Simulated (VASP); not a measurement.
# Pt2W (Immm) in VASP: settings compared

Pt2W is run at these levels: LDA, r2SCAN, PBEsol; tasks: single point, relaxation of cell and atoms.

All numbers are computed with VASP 6.6.1; they aren't measurements. Logs are shortened: lines on timing, memory, paths and dates and some standing lists are left out, and cuts for length are marked.

**1. The cell of the first run**

Symmetry: Immm, No. 71, orthorhombic system. Conventional cell: a = 2.716 Å, b = 3.883 Å, c = 8.137 Å, α = 90.00°, β = 90.00°, γ = 90.00°. Pt (site symmetry mm2) has 7 Pt at 2.66 to 2.76 Å and 5 W at 2.72 to 2.74 Å within 3.5 Å. Within 3.6 Å of W (site symmetry mmm) lie 2 W at 2.72 Å and 10 Pt at 2.72 to 2.74 Å.

**2. Single point, LDA**

Input file INCAR:

```
SYSTEM = Pt2W
PREC = Accurate
ENCUT = 570
EDIFF = 1E-6
ISMEAR = -1
SIGMA = 0.05
LREAL = .FALSE.
LASPH = .TRUE.
NELM = 120
ALGO = Normal
ISIF = 2
LWAVE = .FALSE.
LCHARG = .FALSE.
NBANDS = 32
GGA_COMPAT = .FALSE.
```

Input file KPOINTS:

```
Automatic mesh
0
G
  12 12 12
  0 0 0
```

Input file POSCAR:

```
Pt2W
1.0
   -1.3580651201      1.9417385137      4.0684785496
    1.3580651201     -1.9417385137      4.0684785496
    1.3580651201      1.9417385137     -4.0684785496
Pt W
2 1
Direct
    0.3367753000      0.3367753000      0.0000000000
    0.6632247000      0.6632247000      0.0000000000
    0.0000000000      0.0000000000      0.0000000000
```

Potentials or basis: VASP PAW LDA potentials, release 64 (Pt_sv_GW, W_sv).

The run is started by

```bash
> cat potpaw_LDA.64/Pt_sv_GW/POTCAR potpaw_LDA.64/W_sv/POTCAR > POTCAR
> mpirun -np 1 vasp_std > vasp.out
```

OUTCAR:

```text
SYSTEM = Pt2W
   PREC = Accurate
   ENCUT = 570
   EDIFF = 1E-6
   ISMEAR = -1
   LREAL = .FALSE.
   LASPH = .TRUE.
   NELM = 120
   ISIF = 2

 ion  position               nearest neighbor table
   1  0.337  0.337  0.000-   2 2.66   3 2.72   3 2.72   3 2.72   3 2.72   3 2.74   2 2.76   2 2.76
                             2 2.76   2 2.76
   2  0.663  0.663  0.000-   1 2.66   3 2.72   3 2.72   3 2.72   3 2.72   3 2.74   1 2.76   1 2.76
                             1 2.76   1 2.76
   3  0.000  0.000  0.000-   2 2.72   1 2.72   2 2.72   1 2.72   2 2.72   1 2.72   1 2.72   2 2.72
                             1 2.74   2 2.74

  LATTYP: Found a body centered orthorhombic cell.
 ALAT       =     2.7161302402
 B/A-ratio  =     1.4297830678
 C/A-ratio  =     2.9957904738

  Lattice vectors:

 A1 = (  -1.3580651201,   1.9417385137,   4.0684785496)
 A2 = (   1.3580651201,  -1.9417385137,   4.0684785496)
 A3 = (   1.3580651201,   1.9417385137,  -4.0684785496)

Analysis of symmetry for initial positions (statically):
=====================================================================
 Subroutine PRICEL returns:
 Original cell was already a primitive cell.

 Routine SETGRP: Setting up the symmetry group for a
 body centered orthorhombic supercell.

 Subroutine GETGRP returns: Found  8 space group operations
 (whereof  8 operations were pure point group operations)
 out of a pool of  8 trial point group operations.

The static configuration has the point symmetry D_2h.

Analysis of symmetry for dynamics (positions and initial velocities):
=====================================================================
 Subroutine PRICEL returns:
 Original cell was already a primitive cell.

 Routine SETGRP: Setting up the symmetry group for a
 body centered orthorhombic supercell.

 Subroutine GETGRP returns: Found  8 space group operations
 (whereof  8 operations were pure point group operations)
 out of a pool of  8 trial point group operations.

The dynamic configuration has the point symmetry D_2h.

 Subroutine INISYM returns: Found  8 space group operations
 (whereof  8 operations are pure point group operations),
 and found     1 'primitive' translations

----------------------------------------------------------------------------------------

                                     Primitive cell
[... 76 lines left out ...]
   number of dos      NEDOS =    301   number of ions     NIONS =      3
   total plane-waves  NPLWV =  64000
   dimension x,y,z NGX =    40 NGY =   40 NGZ =   40
   dimension x,y,z NGXF=    80 NGYF=   80 NGZF=   80
   ions per type =               2   1
   NGX,Y,Z   is equivalent  to a cutoff of  14.12, 14.12, 14.12 a.u.
   NGXF,Y,Z  is equivalent  to a cutoff of  28.25, 28.25, 28.25 a.u.
 SYSTEM =  Pt2W
   PREC   = accura    normal or accurate (medium, high low for compatibility)
   ISTART =      0    job   : 0-new  1-cont  2-samecut
   ICHARG =      2    charge: 1-file 2-atom 10-const
   ISPIN  =      1    spin polarized calculation?
   LNONCOLLINEAR =      F non collinear calculations
   LSORBIT =      F    spin-orbit coupling
   LASPH  =      T    aspherical Exc in radial PAW
   ENCUT  =  570.0 eV  41.89 Ry    6.47 a.u.   9.17  9.17  9.17*2*pi/ulx,y,z
   NELM   =    120;   NELMIN=  2; NELMDL= -5     # of ELM steps
   EDIFF  = 0.1E-05   stopping-criterion for ELM
   LREAL  =      F    real-space projection
[... 7 lines left out ...]
   TEBEG  =    0.0;   TEEND  =   0.0 temperature during run
   PSTRESS=    0.0 pullay stress
   NELECT =      50.0000    total number of electrons
   NUPDOWN=      -1.0000    fix difference up-down
   EMIN   =  10.00;   EMAX   =-10.00  energy-range for DOS
   EFERMI =   0.00;   METHOD = LEGACY
   ISMEAR =    -1;   SIGMA  =   0.05  broadening in eV -4-tet -1-fermi 0-gaus
   EFERMI_NEDOS =   21; number of points for ismear=-14 and -15
   IALGO  =     38    algorithm
   IMIX   =      4    mixing-type and parameters
     AMIX     =   0.40;   BMIX     =  1.00
     AMIX_MAG =   1.60;   BMIX_MAG =  1.00
  volume/ion in A,a.u.               =      14.30        96.53
  Fermi-wavevector in a.u.,A,eV,Ry     =   1.722650  3.255336 40.375601  2.967523
  Thomas-Fermi vector in A             =   2.798675
   LORBIT       =      0    0 simple, 1 ext, 2 COOP (PROOUT), +10 PAW based schemes
   GGA     = CA    functional components
   LHFCALC =     F    Hartree Fock is set to
   AEXX    =    0.0000 exact exchange contribution
   IVDW    =     0    specifies the selected vdW correction
   LEPSILON=     F    determine dielectric tensor
   LRPA    =     F    only Hartree local field effects (RPA)
 non-spin polarized calculation
  energy-cutoff  :      570.00
  volume of cell :       42.91
 maximum number of plane-waves:      1345
 NGX is ok and might be reduce to    40
   NGX = 19   NGY = 19   NGZ = 19

 number of electron      50.0000000 magnetization

 Free energy of the ion-electron system (eV)
  ---------------------------------------------------
  ext. energy  EPLUGINS =         0.00000000
  ---------------------------------------------------
  free energy    TOTEN  =       -29.83980203 eV

  energy without entropy =      -29.82842649  energy(sigma->0) =      -29.83411426

 E-fermi :  12.3832     XC(G=0): -14.6256

 val. band max:       12.3828938083   @ k =   0.5000   0.1667   0.0833
 cond. band min:      12.3843033188   @ k =  -0.2500   0.4167   0.0000
 fundamental gap:      0.0014095105
 Fermi energy:        12.3831662148

 k-point     1 :       0.0000    0.0000    0.0000
  band No.  band energies     occupation
      1     -86.6449      2.00000
      2     -86.6098      2.00000
      3     -61.7594      2.00000
      4     -41.2635      2.00000
      5     -41.1944      2.00000
      6     -40.9799      2.00000
[... 829 lines left out ...]
     31      20.3378      0.00000
     32      24.0057      0.00000

 [... further k-points ...]
[... 5 lines left out ...]
  --------------------------------------------------------------------------------------
  -------------------------------------------------------------------------------------
  Total        3.0731445      2.7111063      2.9368977      0.0000000      0.0000000      0.0000000
  in kB      114.7334904    101.2170719    109.6468191      0.0000000      0.0000000      0.0000000
  external PRESSURE =     108.5324605 kB  Pullay stress =       0.0000000 kB

 VOLUME and BASIS-vectors are now :
 -----------------------------------------------------------------------------
  energy-cutoff  :      570.00
  volume of cell :       42.91
      direct lattice vectors                 reciprocal lattice vectors
    -1.358065120  1.941738514  4.068478550     0.000000000  0.257501201  0.122896064
     1.358065120 -1.941738514  4.068478550     0.368170858  0.000000000  0.122896064
     1.358065120  1.941738514 -4.068478550     0.368170858  0.257501201  0.000000000

 POSITION                                       TOTAL-FORCE (eV/Angst)
 -----------------------------------------------------------------------------------
      0.00000      0.00000      2.74033         0.000000     -0.000000     -0.134609
      0.00000      0.00000      5.39663        -0.000000      0.000000      0.134609
      0.00000      0.00000      0.00000         0.000000      0.000000      0.000000
 -----------------------------------------------------------------------------------
    total drift:                                0.000000      0.000000     -0.000000

  FREE ENERGIE OF THE ION-ELECTRON SYSTEM (eV)
  ---------------------------------------------------
  free  energy   TOTEN  =       -29.8398020260 eV

  energy  without entropy=      -29.8284264925  energy(sigma->0) =      -29.83411426
```

stdout:

```text
POSCAR found type information on POSCAR PtW
 POSCAR found :  2 types and       3 ions
 scaLAPACK will be used
 LDA part: xc-table for (Slater(with rela. corr.)+CA(PZ))
 , standard interpolation
 POSCAR, INCAR and KPOINTS ok, starting setup
 FFT: planning ... GRIDC
 FFT: planning ... GRID_SOFT
 FFT: planning ... GRID
 WAVECAR not read
 entering main loop
```

Run time: 12 min. Hardware: 1 thread of Intel Xeon Platinum 8375C at 2.90GHz (Ice Lake), shared host; peak memory 0.52 GiB.

Results:

| Property | Result |
| --- | --- |
| Free energy | -29.8398 eV |
| Pressure | 10.9 GPa |
| Largest force | 0.135 eV/Å |
| Band gap on the k mesh | zero (bands 25 and 26 overlap by 2.50 eV) |

Forces in eV/Å, atoms in the order of the input:
```
Pt   0.000  0.000 -0.135
Pt   0.000  0.000  0.135
W    0.000  0.000  0.000
```

Stress tensor (GPa, compression positive):
```
11.47  0.00  0.00
 0.00 10.12  0.00
 0.00  0.00 10.96
```

Caveat: the cell stands under pressure; spin-orbit coupling is left out, which moves the levels of the heavy elements.

**3. Single point, r2SCAN**

This run uses another cell than the first one, of 15.22 Å³/atom.

Input file POSCAR:

```
Pt2W
1.0
   -1.3863662500      1.9822029900      4.1532628050
    1.3863662500     -1.9822029900      4.1532628050
    1.3863662500      1.9822029900     -4.1532628050
Pt W
2 1
Direct
    0.3367753000      0.3367753000      0.0000000000
    0.6632247000      0.6632247000      0.0000000000
    0.0000000000      0.0000000000      0.0000000000
```

Input file INCAR.step1:

```
SYSTEM = Pt2W
  PREC = Accurate
  ENCUT = 520
  ISMEAR = -1
  SIGMA = 0.05
  LREAL = .False.
  LASPH = .True.
  NELM = 80
  NBANDS = 24
  GGA = PE
  ALGO = Normal
  EDIFF = 1E-4
  LWAVE = .True.
  LCHARG = .False.
```

Input file INCAR.step2:

```
SYSTEM = Pt2W
  PREC = Accurate
  ENCUT = 520
  EDIFF = 1E-6
  ISMEAR = -1
  SIGMA = 0.05
  LREAL = .False.
  LASPH = .True.
  NELM = 80
  ALGO = Normal
  ISIF = 2
  LWAVE = .False.
  LCHARG = .False.
  METAGGA = R2SCAN
  LMIXTAU = .True.
  NBANDS = 24
  ISTART = 1
```

Input file KPOINTS:

```
regular mesh
0
Gamma
  12 12 12
  0 0 0
```

Potentials or basis: VASP PAW PBE potentials, release 64 (Pt, W_sv).

The run is started by

```bash
> cat potpaw_PBE.64/Pt/POTCAR potpaw_PBE.64/W_sv/POTCAR > POTCAR
> cp INCAR.step1 INCAR
> mpirun -np 1 vasp_std > vasp.out
> cp INCAR.step2 INCAR
> mpirun -np 1 vasp_std > vasp.out
```

Wall time 21 min (1 thread of AMD EPYC 7R13 (Zen 3), shared host); peak memory 0.41 GiB.

The run converged. Its results:

- Free energy: -155.3887 eV
- Pressure: 0.1 GPa
- Largest force: 0.009 eV/Å
- Band gap on the k mesh: zero (bands 17 and 18 overlap by 2.38 eV)

Forces on the atoms (eV/Å):
```
Pt   0.000  0.000 -0.009
Pt   0.000  0.000  0.009
W    0.000  0.000  0.000
```

Stress tensor (GPa, compression positive):
```
 0.82  0.00  0.00
 0.00 -0.59  0.00
 0.00  0.00 -0.04
```

Levels at points of the mesh, in eV from the Fermi level:
```csv
k point,band 15,band 16,band 17,band 18,band 19,band 20
"(0.00, 0.00, 0.00)",-2.34,-2.24,-1.40,-0.87,1.60,2.68
"(0.50, 0.00, 0.00)",-2.34,-1.80,-1.22,-0.68,0.96,1.69
"(0.00, 0.50, 0.00)",0.21,0.43,0.82,1.61,1.73,1.89
"(0.50, 0.50, 0.00)",-0.72,-0.67,-0.46,0.68,1.26,3.23
"(0.50, 0.50, 0.50)",-2.18,-1.98,-1.11,1.54,1.89,1.89
```

Caveat: the PAW data sets were made with another functional, which shifts forces and pressure a little; spin-orbit coupling is left out, which moves the levels of the heavy elements.

**4. Single point, r2SCAN**

This run uses another cell than the first one, of 15.52 Å³/atom.

Input file POSCAR:

```
Pt2W
1.0
   -1.3955477510      1.9953305447      4.1807686583
    1.3955477510     -1.9953305447      4.1807686583
    1.3955477510      1.9953305447     -4.1807686583
Pt W
2 1
Direct
    0.3367753000      0.3367753000      0.0000000000
    0.6632247000      0.6632247000      0.0000000000
    0.0000000000      0.0000000000      0.0000000000
```

Input file INCAR.step1:

```
SYSTEM = Pt2W
  PREC = Accurate
  ENCUT = 520
  ISMEAR = -1
  SIGMA = 0.05
  LREAL = .FALSE.
  LASPH = .TRUE.
  NELM = 80
  NBANDS = 24
  GGA = PE
  ALGO = Normal
  EDIFF = 1E-4
  LWAVE = .TRUE.
  LCHARG = .FALSE.
```

Input file INCAR.step2:

```
SYSTEM = Pt2W
  PREC = Accurate
  ENCUT = 520
  EDIFF = 1E-6
  ISMEAR = -1
  SIGMA = 0.05
  LREAL = .FALSE.
  LASPH = .TRUE.
  NELM = 80
  ALGO = Normal
  ISIF = 2
  LWAVE = .FALSE.
  LCHARG = .FALSE.
  METAGGA = R2SCAN
  LMIXTAU = .TRUE.
  NBANDS = 24
  ISTART = 1
```

Input file KPOINTS:

```
Automatic mesh
0
G
  12 12 12
  0 0 0
```

Potentials or basis: VASP PAW PBE potentials, release 64 (Pt, W_sv).

The run is started by

```bash
> cat potpaw_PBE.64/Pt/POTCAR potpaw_PBE.64/W_sv/POTCAR > POTCAR
> cp INCAR.step1 INCAR
> mpirun -np 1 vasp_std > vasp.out
> cp INCAR.step2 INCAR
> mpirun -np 1 vasp_std > vasp.out
```

OUTCAR:

```text
SYSTEM = Pt2W
   PREC = Accurate
   ENCUT = 520
   EDIFF = 1E-6
   ISMEAR = -1
   LREAL = .FALSE.
   LASPH = .TRUE.
   NELM = 80
   ISIF = 2
   METAGGA = R2SCAN
   ISTART = 1

 ion  position               nearest neighbor table
   1  0.337  0.337  0.000-   2 2.73   3 2.79   3 2.79   3 2.79   3 2.79   3 2.82   2 2.83   2 2.83
                             2 2.83   2 2.83
   2  0.663  0.663  0.000-   1 2.73   3 2.79   3 2.79   3 2.79   3 2.79   3 2.82   1 2.83   1 2.83
                             1 2.83   1 2.83
   3  0.000  0.000  0.000-   2 2.79   2 2.79   2 2.79   1 2.79   2 2.79   1 2.79   1 2.79   1 2.79
                             1 2.82   2 2.82

  LATTYP: Found a body centered orthorhombic cell.
 ALAT       =     2.7910955020
 B/A-ratio  =     1.4297830678
 C/A-ratio  =     2.9957904739

  Lattice vectors:

 A1 = (  -1.3955477510,   1.9953305447,   4.1807686583)
 A2 = (   1.3955477510,  -1.9953305447,   4.1807686583)
 A3 = (   1.3955477510,   1.9953305447,  -4.1807686583)

Analysis of symmetry for initial positions (statically):
=====================================================================
 Subroutine PRICEL returns:
 Original cell was already a primitive cell.

 Routine SETGRP: Setting up the symmetry group for a
[... 164 lines left out ...]
  ---------------------------------------------------
  free energy    TOTEN  =      -155.37207745 eV

  energy without entropy =     -155.35911882  energy(sigma->0) =     -155.36559814

 E-fermi :  11.3506     XC(G=0): -14.7137

 val. band max:       11.3502527975   @ k =  -0.2500   0.4167   0.0000
 cond. band min:      11.3638961064   @ k =   0.0833   0.2500   0.0833
 fundamental gap:      0.0136433089
 Fermi energy:        11.3505675347

 k-point     1 :       0.0000    0.0000    0.0000
  band No.  band energies     occupation
      1     -65.3892      2.00000
      2     -28.9696      2.00000
      3     -28.9233      2.00000
      4     -28.3958      2.00000
      5       0.5851      2.00000
      6       4.9945      2.00000
[... 637 lines left out ...]
     23      18.9181      0.00000
     24      22.7797      0.00000

 [... further k-points ...]
[... 5 lines left out ...]
  --------------------------------------------------------------------------------------
  -------------------------------------------------------------------------------------
  Total       -1.4756651     -1.9229877     -1.7674199      0.0000000      0.0000000      0.0000000
  in kB      -50.7718188    -66.1624242    -60.8099510      0.0000000      0.0000000      0.0000000
  external PRESSURE =     -59.2480646 kB  Pullay stress =       0.0000000 kB

 VOLUME and BASIS-vectors are now :
 -----------------------------------------------------------------------------
  energy-cutoff  :      520.00
  volume of cell :       46.57
      direct lattice vectors                 reciprocal lattice vectors
    -1.395547751  1.995330545  4.180768658     0.000000000  0.250585048  0.119595233
     1.395547751 -1.995330545  4.180768658     0.358282258  0.000000000  0.119595233
     1.395547751  1.995330545 -4.180768658     0.358282258  0.250585048  0.000000000

 POSITION                                       TOTAL-FORCE (eV/Angst)
 -----------------------------------------------------------------------------------
      0.00000      0.00000      2.81596        -0.000000      0.000000      0.036255
      0.00000      0.00000      5.54558         0.000000     -0.000000     -0.036255
      0.00000      0.00000      0.00000        -0.000000     -0.000000     -0.000000
 -----------------------------------------------------------------------------------
    total drift:                               -0.000000     -0.000000      0.000000

  FREE ENERGIE OF THE ION-ELECTRON SYSTEM (eV)
  ---------------------------------------------------
  free  energy   TOTEN  =      -155.3720774495 eV

  energy  without entropy=     -155.3591188217  energy(sigma->0) =     -155.36559814
```

OUTCAR.step1:

```text
SYSTEM = Pt2W
   PREC = Accurate
   ENCUT = 520
   ISMEAR = -1
   LREAL = .FALSE.
   LASPH = .TRUE.
   NELM = 80
[... 875 lines left out ...]
      0.00000      0.00000      2.81596         0.000000      0.000000      0.012269
      0.00000      0.00000      5.54558        -0.000000      0.000000     -0.012269
      0.00000      0.00000      0.00000        -0.000000     -0.000000     -0.000000
 -----------------------------------------------------------------------------------
    total drift:                               -0.000000     -0.000000      0.000000

  FREE ENERGIE OF THE ION-ELECTRON SYSTEM (eV)
  ---------------------------------------------------
  free  energy   TOTEN  =       -26.1882208936 eV

  energy  without entropy=      -26.1751809710  energy(sigma->0) =      -26.18170093
```

OSZICAR.step1:

```text
N       E                     dE             d eps       ncg     rms          rms(c)
DAV:   1     0.263335879219E+03    0.26334E+03   -0.17367E+04 13448   0.149E+03
DAV:   2    -0.194683650633E+02   -0.28280E+03   -0.26947E+03 15576   0.391E+02
DAV:   3    -0.277769906604E+02   -0.83086E+01   -0.81855E+01 15272   0.661E+01
DAV:   4    -0.278489760581E+02   -0.71985E-01   -0.71973E-01 15320   0.635E+00
DAV:   5    -0.278500367412E+02   -0.10607E-02   -0.10607E-02 15648   0.779E-01    0.239E+01
DAV:   6    -0.264773664380E+02    0.13727E+01   -0.24038E+00 14480   0.125E+01    0.103E+01
DAV:   7    -0.263302290427E+02    0.14714E+00   -0.10890E+00 14344   0.838E+00    0.307E+00
DAV:   8    -0.261961038035E+02    0.13413E+00   -0.29866E-01 14400   0.490E+00    0.211E+00
DAV:   9    -0.261898481889E+02    0.62556E-02   -0.21764E-02 14920   0.116E+00    0.830E-01
DAV:  10    -0.261882169781E+02    0.16312E-02   -0.14429E-03 15304   0.318E-01    0.552E-02
DAV:  11    -0.261882208936E+02   -0.39154E-05   -0.34771E-05  8136   0.500E-02
   1 F= -.26188221E+02 E0= -.26181701E+02  d E =-.130399E-01
```

Run time: 21 min. Hardware: 1 thread of AMD EPYC 7R13 (Zen 3), shared host; peak memory 0.41 GiB.

What came out:

| Property | Result |
| --- | --- |
| Free energy | -155.3721 eV |
| Pressure | -5.9 GPa |
| Largest force | 0.036 eV/Å |
| Band gap on the k mesh | zero (bands 17 and 18 overlap by 2.33 eV) |

Forces in eV/Å, atoms in the order of the input:
```
Pt   0.000  0.000  0.036
Pt   0.000  0.000 -0.036
W    0.000  0.000  0.000
```

Stress tensor (GPa, compression positive):
```
-5.08  0.00  0.00
 0.00 -6.62  0.00
 0.00  0.00 -6.08
```

Levels at points of the mesh, in eV from the Fermi level:
| k point | band 15 | band 16 | band 17 | band 18 | band 19 | band 20 |
| --- | --- | --- | --- | --- | --- | --- |
| (0.00, 0.00, 0.00) | -2.29 | -2.17 | -1.38 | -0.85 | 1.57 | 2.61 |
| (0.50, 0.00, 0.00) | -2.28 | -1.77 | -1.21 | -0.65 | 0.93 | 1.63 |
| (0.00, 0.50, 0.00) | 0.21 | 0.40 | 0.79 | 1.58 | 1.67 | 1.84 |
| (0.50, 0.50, 0.00) | -0.72 | -0.63 | -0.45 | 0.66 | 1.22 | 3.13 |
| (0.50, 0.50, 0.50) | -2.12 | -1.93 | -1.10 | 1.53 | 1.83 | 1.84 |

Caveat: the cell stands under tension; the PAW data sets were made with another functional, which shifts forces and pressure a little; spin-orbit coupling is left out, which moves the levels of the heavy elements.

[end of part 1 of 2]
